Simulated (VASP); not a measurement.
# KNi2S2 (I4/mmm) in VASP: single point with PBEsol+U

Aim: the single point of KNi2S2 with PBEsol+U.

Everything below comes from runs of VASP 6.6.1. Logs are shortened: lines on timing, memory, paths and dates and some standing lists are left out, and cuts for length are marked.

### Step 1. The cell of the first run

Symmetry: I4/mmm, No. 139, tetragonal system. The conventional cell has a = 3.791 Å, b = 3.791 Å, c = 12.829 Å, α = 90.00°, β = 90.00°, γ = 90.00°. Ni (site symmetry -4m2) has 4 S at 2.29 Å and 4 Ni at 2.68 Å within 3.0 Å. K (site symmetry 4/mmm) has 8 S at 3.30 Å and 8 Ni at 3.73 Å and 4 K at 3.79 Å within 4.3 Å. S (site symmetry 4mm) has 4 Ni at 2.29 Å within 3.0 Å.

### Step 2. Single point, PBEsol+U, collinear spin, ferromagnetic start

The input, INCAR:

```
ALGO = Normal
EDIFF = 1E-6
ENCUT = 520
GGA = PS
ISIF = 2
ISMEAR = -1
ISPIN = 2
LASPH = True
LCHARG = True
LDAU = True
LDAUJ = 0 0 0
LDAUL = 2 -1 -1
LDAUPRINT = 1
LDAUTYPE = 2
LDAUU = 5 0 0
LELF = True
LMAXMIX = 4
LORBIT = 11
LREAL = False
LVHAR = True
LWAVE = False
MAGMOM = 1.5 1.5 0 0 0
NBANDS = 32
NELM = 150
PREC = Accurate
SIGMA = 0.02
```

The input, KPOINTS:

```
k-points
0
Gamma
  7 7 7
```

The input, POSCAR:

```
KNi2S2
1.0
   -1.8955000000      1.8955000000      6.4145000000
    1.8955000000     -1.8955000000      6.4145000000
    1.8955000000      1.8955000000     -6.4145000000
Ni K S
2 1 2
Direct
    0.2500000000      0.7500000000      0.5000000000
    0.7500000000      0.2500000000      0.5000000000
    0.0000000000      0.0000000000      0.0000000000
    0.6501287523      0.6501287523      0.0000000000
    0.3498712477      0.3498712477      0.0000000000
```

Potentials or basis: VASP PAW PBE potentials, release 64 (Ni, K_sv, S).

The run is started by

```sh
> cat potpaw_PBE.64/Ni/POTCAR potpaw_PBE.64/K_sv/POTCAR potpaw_PBE.64/S/POTCAR > POTCAR
> mpirun -np 1 vasp_std > vasp.out
```

OUTCAR:

```text
EDIFF = 1E-6
   ENCUT = 520
   GGA = PS
   ISIF = 2
   ISMEAR = -1
   ISPIN = 2
   LASPH = True
   LORBIT = 11
   LREAL = False
   NELM = 150
   PREC = Accurate

 ion  position               nearest neighbor table
   1  0.250  0.750  0.500-   5 2.29   4 2.29   5 2.29   4 2.29   2 2.68   2 2.68   2 2.68   2 2.68

   2  0.750  0.250  0.500-   5 2.29   4 2.29   5 2.29   4 2.29   1 2.68   1 2.68   1 2.68   1 2.68

   3  0.000  0.000  0.000-   4 3.30   5 3.30   4 3.30   5 3.30   4 3.30   5 3.30   5 3.30   4 3.30

   4  0.650  0.650  0.000-   1 2.29   2 2.29   1 2.29   2 2.29   3 3.30   3 3.30   3 3.30   3 3.30

   5  0.350  0.350  0.000-   1 2.29   2 2.29   1 2.29   2 2.29   3 3.30   3 3.30   3 3.30   3 3.30

  LATTYP: Found a body centered tetragonal cell.
 ALAT       =     3.7910000000
 C/A-ratio  =     3.3840675284

  Lattice vectors:

 A1 = (  -1.8955000000,   1.8955000000,   6.4145000000)
 A2 = (   1.8955000000,  -1.8955000000,   6.4145000000)
 A3 = (   1.8955000000,   1.8955000000,  -6.4145000000)

Analysis of symmetry for initial positions (statically):
=====================================================================
 Subroutine PRICEL returns:
 Original cell was already a primitive cell.

 Routine SETGRP: Setting up the symmetry group for a
 body centered tetragonal supercell.

 Subroutine GETGRP returns: Found 16 space group operations
 (whereof 16 operations were pure point group operations)
 out of a pool of 16 trial point group operations.

The static configuration has the point symmetry D_4h.

Analysis of symmetry for dynamics (positions and initial velocities):
=====================================================================
 Subroutine PRICEL returns:
 Original cell was already a primitive cell.

 Routine SETGRP: Setting up the symmetry group for a
 body centered tetragonal supercell.

 Subroutine GETGRP returns: Found 16 space group operations
 (whereof 16 operations were pure point group operations)
 out of a pool of 16 trial point group operations.

The dynamic configuration has the point symmetry D_4h.

Analysis of structural, dynamic, and magnetic symmetry:
[... 219 lines left out ...]
  o =  0.9376  v =  0.0000  0.9979  0.0000 -0.0648 -0.0000  0.0000  0.0000  0.0000  0.0000  0.0000      0.0000  0.0000  0.0000  0.0000  0.0000  0.0000  0.0000  0.0000  0.0000  0.0000
  o =  0.9376  v =  0.0000 -0.0648 -0.0000 -0.9979 -0.0000  0.0000  0.0000  0.0000  0.0000  0.0000      0.0000  0.0000  0.0000  0.0000  0.0000  0.0000  0.0000  0.0000  0.0000  0.0000
  o =  0.9540  v =  0.0000  0.0000 -1.0000  0.0000  0.0000  0.0000  0.0000  0.0000  0.0000  0.0000      0.0000  0.0000  0.0000  0.0000  0.0000  0.0000  0.0000  0.0000  0.0000  0.0000
  o =  0.9611  v =  0.0000 -0.0000 -0.0000  0.0000 -1.0000  0.0000  0.0000  0.0000  0.0000  0.0000      0.0000  0.0000  0.0000  0.0000  0.0000  0.0000  0.0000  0.0000  0.0000  0.0000
  o =  0.9679  v =  1.0000  0.0000  0.0000  0.0000  0.0000  0.0000  0.0000  0.0000  0.0000  0.0000      0.0000  0.0000  0.0000  0.0000  0.0000  0.0000  0.0000  0.0000  0.0000  0.0000

 number of electron      41.0000004 magnetization       2.2729138

 Free energy of the ion-electron system (eV)
  ---------------------------------------------------
  ext. energy  EPLUGINS =         0.00000000
  ---------------------------------------------------
  free energy    TOTEN  =       -19.82141470 eV

  energy without entropy =      -19.81902828  energy(sigma->0) =      -19.82022149

 E-fermi :   4.3629     XC(G=0): -10.1150

 val. band max:        4.3572420500   @ k =  -0.1429  -0.1429   0.1429
 cond. band min:       4.3815351736   @ k =   0.1429   0.1429   0.0000
 fundamental gap:      0.0242931236
 Fermi energy:         4.3629486478

 spin component 1

 k-point     1 :       0.0000    0.0000    0.0000
  band No.  band energies     occupation
      1     -25.5186      1.00000
      2      -9.4832      1.00000
      3      -9.4033      1.00000
      4      -8.9885      1.00000
      5      -8.9885      1.00000
      6      -8.1945      1.00000
[... 1673 lines left out ...]
     31      12.4777      0.00000
     32      13.8122      0.00000

 [... further k-points ...]

------------------------ aborting loop because EDIFF is reached ----------------------------------------

  FORCE on cell =-STRESS in cart. coord.  units (eV):
  Direction    XX          YY          ZZ          XY          YZ          ZX
  --------------------------------------------------------------------------------------
  -------------------------------------------------------------------------------------
  Total       -2.3830407     -2.3830407     -2.2406275      0.0000000      0.0000000      0.0000000
  in kB      -41.4163348    -41.4163348    -38.9412481      0.0000000      0.0000000      0.0000000
  external PRESSURE =     -40.5913059 kB  Pullay stress =       0.0000000 kB

 VOLUME and BASIS-vectors are now :
 -----------------------------------------------------------------------------
  energy-cutoff  :      520.00
  volume of cell :       92.19
      direct lattice vectors                 reciprocal lattice vectors
    -1.895500000  1.895500000  6.414500000     0.000000000  0.263782643  0.077948398
     1.895500000 -1.895500000  6.414500000     0.263782643  0.000000000  0.077948398
     1.895500000  1.895500000 -6.414500000     0.263782643  0.263782643  0.000000000

 POSITION                                       TOTAL-FORCE (eV/Angst)
 -----------------------------------------------------------------------------------
      1.89550      0.00000      3.20725         0.000000      0.000000      0.000000
      0.00000      1.89550      3.20725         0.000000      0.000000      0.000000
      0.00000      0.00000      0.00000         0.000000      0.000000      0.000000
      0.00000      0.00000      8.34050         0.000000      0.000000      0.531908
      0.00000      0.00000      4.48850        -0.000000     -0.000000     -0.531908
 -----------------------------------------------------------------------------------
    total drift:                               -0.000000      0.000000      0.000000

  FREE ENERGIE OF THE ION-ELECTRON SYSTEM (eV)
  ---------------------------------------------------
  free  energy   TOTEN  =       -19.8214146968 eV

  energy  without entropy=      -19.8190282770  energy(sigma->0) =      -19.82022149

 total charge

# of ion       s       p       d       tot
------------------------------------------
    1        0.401   0.491   8.535   9.427
    2        0.401   0.491   8.535   9.427
    3        1.958   5.563   0.034   7.555
    4        1.319   2.339   0.000   3.658
    5        1.319   2.339   0.000   3.658
--------------------------------------------------
tot          5.397  11.223  17.104  33.724

 magnetization (x)

# of ion       s       p       d       tot
------------------------------------------
    1       -0.000  -0.002   0.949   0.947
    2       -0.000  -0.002   0.949   0.947
    3        0.001   0.001   0.002   0.004
    4        0.007   0.141   0.000   0.148
    5        0.007   0.141   0.000   0.148
--------------------------------------------------
tot          0.015   0.279   1.900   2.194
```

OSZICAR:

```text
N       E                     dE             d eps       ncg     rms          rms(c)
DAV:   1     0.322401194103E+03    0.32240E+03   -0.18444E+04  5120   0.139E+03
DAV:   2     0.110899546735E+02   -0.31131E+03   -0.29423E+03  5320   0.329E+02
DAV:   3    -0.199313252315E+02   -0.31021E+02   -0.30405E+02  6168   0.115E+02
[... 13 lines left out ...]
DAV:  17    -0.198214128356E+02   -0.21933E-04   -0.21905E-04  7968   0.115E-01    0.220E-02
DAV:  18    -0.198214142587E+02   -0.14231E-05   -0.12728E-05  6216   0.274E-02    0.144E-02
DAV:  19    -0.198214119533E+02    0.23054E-05   -0.55410E-05  7208   0.444E-02    0.125E-02
DAV:  20    -0.198214144037E+02   -0.24504E-05   -0.58440E-06  5400   0.242E-02    0.432E-03
DAV:  21    -0.198214146968E+02   -0.29304E-06   -0.21703E-06  3656   0.843E-03
   1 F= -.19821415E+02 E0= -.19820221E+02  d E =-.238642E-02  mag=     2.2730
```

stdout:

```text
POSCAR found type information on POSCAR NiK S
 POSCAR found :  3 types and       5 ions
 scaLAPACK will be used
 -----------------------------------------------------------------------------
|                                                                             |
|                                                                             |
|     You enforced a specific xc type in the INCAR file but a different       |
|     I HOPE YOU KNOW WHAT YOU ARE DOING!                                     |
|                                                                             |
 -----------------------------------------------------------------------------

 LDA part: xc-table for (Slater+PW92), standard interpolation
 POSCAR, INCAR and KPOINTS ok, starting setup
 FFT: planning ... GRIDC
 FFT: planning ... GRID_SOFT
 FFT: planning ... GRID
 WAVECAR not read
 entering main loop
```

Wall time 13 min (1 thread of Intel Xeon Platinum 8559C (Emerald Rapids), shared host); peak memory 0.61 GiB.

What came out:

* Free energy: -19.8214 eV
* Pressure: -4.1 GPa
* Largest force: 0.532 eV/Å
* Net moment: 2.27 μB per cell
* Site moments: Ni +0.95; K +0.00; S +0.15 μB
* Valence electrons inside the program's atomic spheres: Ni 9.43; K 7.55; S 3.66

Forces in eV/Å, atoms in the order of the input:
```
Ni   0.000  0.000  0.000
Ni   0.000  0.000  0.000
K    0.000  0.000  0.000
S    0.000  0.000  0.532
S    0.000  0.000 -0.532
```

Stress tensor (GPa, compression positive):
```
-4.14  0.00  0.00
 0.00 -4.14  0.00
 0.00  0.00 -3.89
```

Levels at points of the mesh, in eV from the Fermi level:
Spin up:
```
           k point  band 19  band 20  band 21  band 22  band 23  band 24  band 25  band 26
(0.00, 0.00, 0.00)    -1.75     0.23     0.40     0.40     2.38     4.00     4.02     4.87
```
Spin down:
| k point | band 17 | band 18 | band 19 | band 20 | band 21 | band 22 |
| --- | --- | --- | --- | --- | --- | --- |
| (0.00, 0.00, 0.00) | -0.92 | -0.69 | 0.67 | 1.07 | 1.07 | 2.08 |

Eigenvalues of the final occupation matrices:
| site | spin | trace | eigenvalues |
| --- | --- | --- | --- |
| site 1 d | 1 | 4.76 | 0.94 0.94 0.95 0.96 0.97 |
| site 1 d | 2 | 3.81 | 0.29 0.86 0.86 0.89 0.91 |
| site 2 d | 1 | 4.76 | 0.94 0.94 0.95 0.96 0.97 |
| site 2 d | 2 | 3.81 | 0.29 0.86 0.86 0.89 0.91 |

Caveat: the cell stands under tension; the PAW data sets were made with another functional, which shifts forces and pressure a little. The state reached can hang on the start; a lower one may exist.
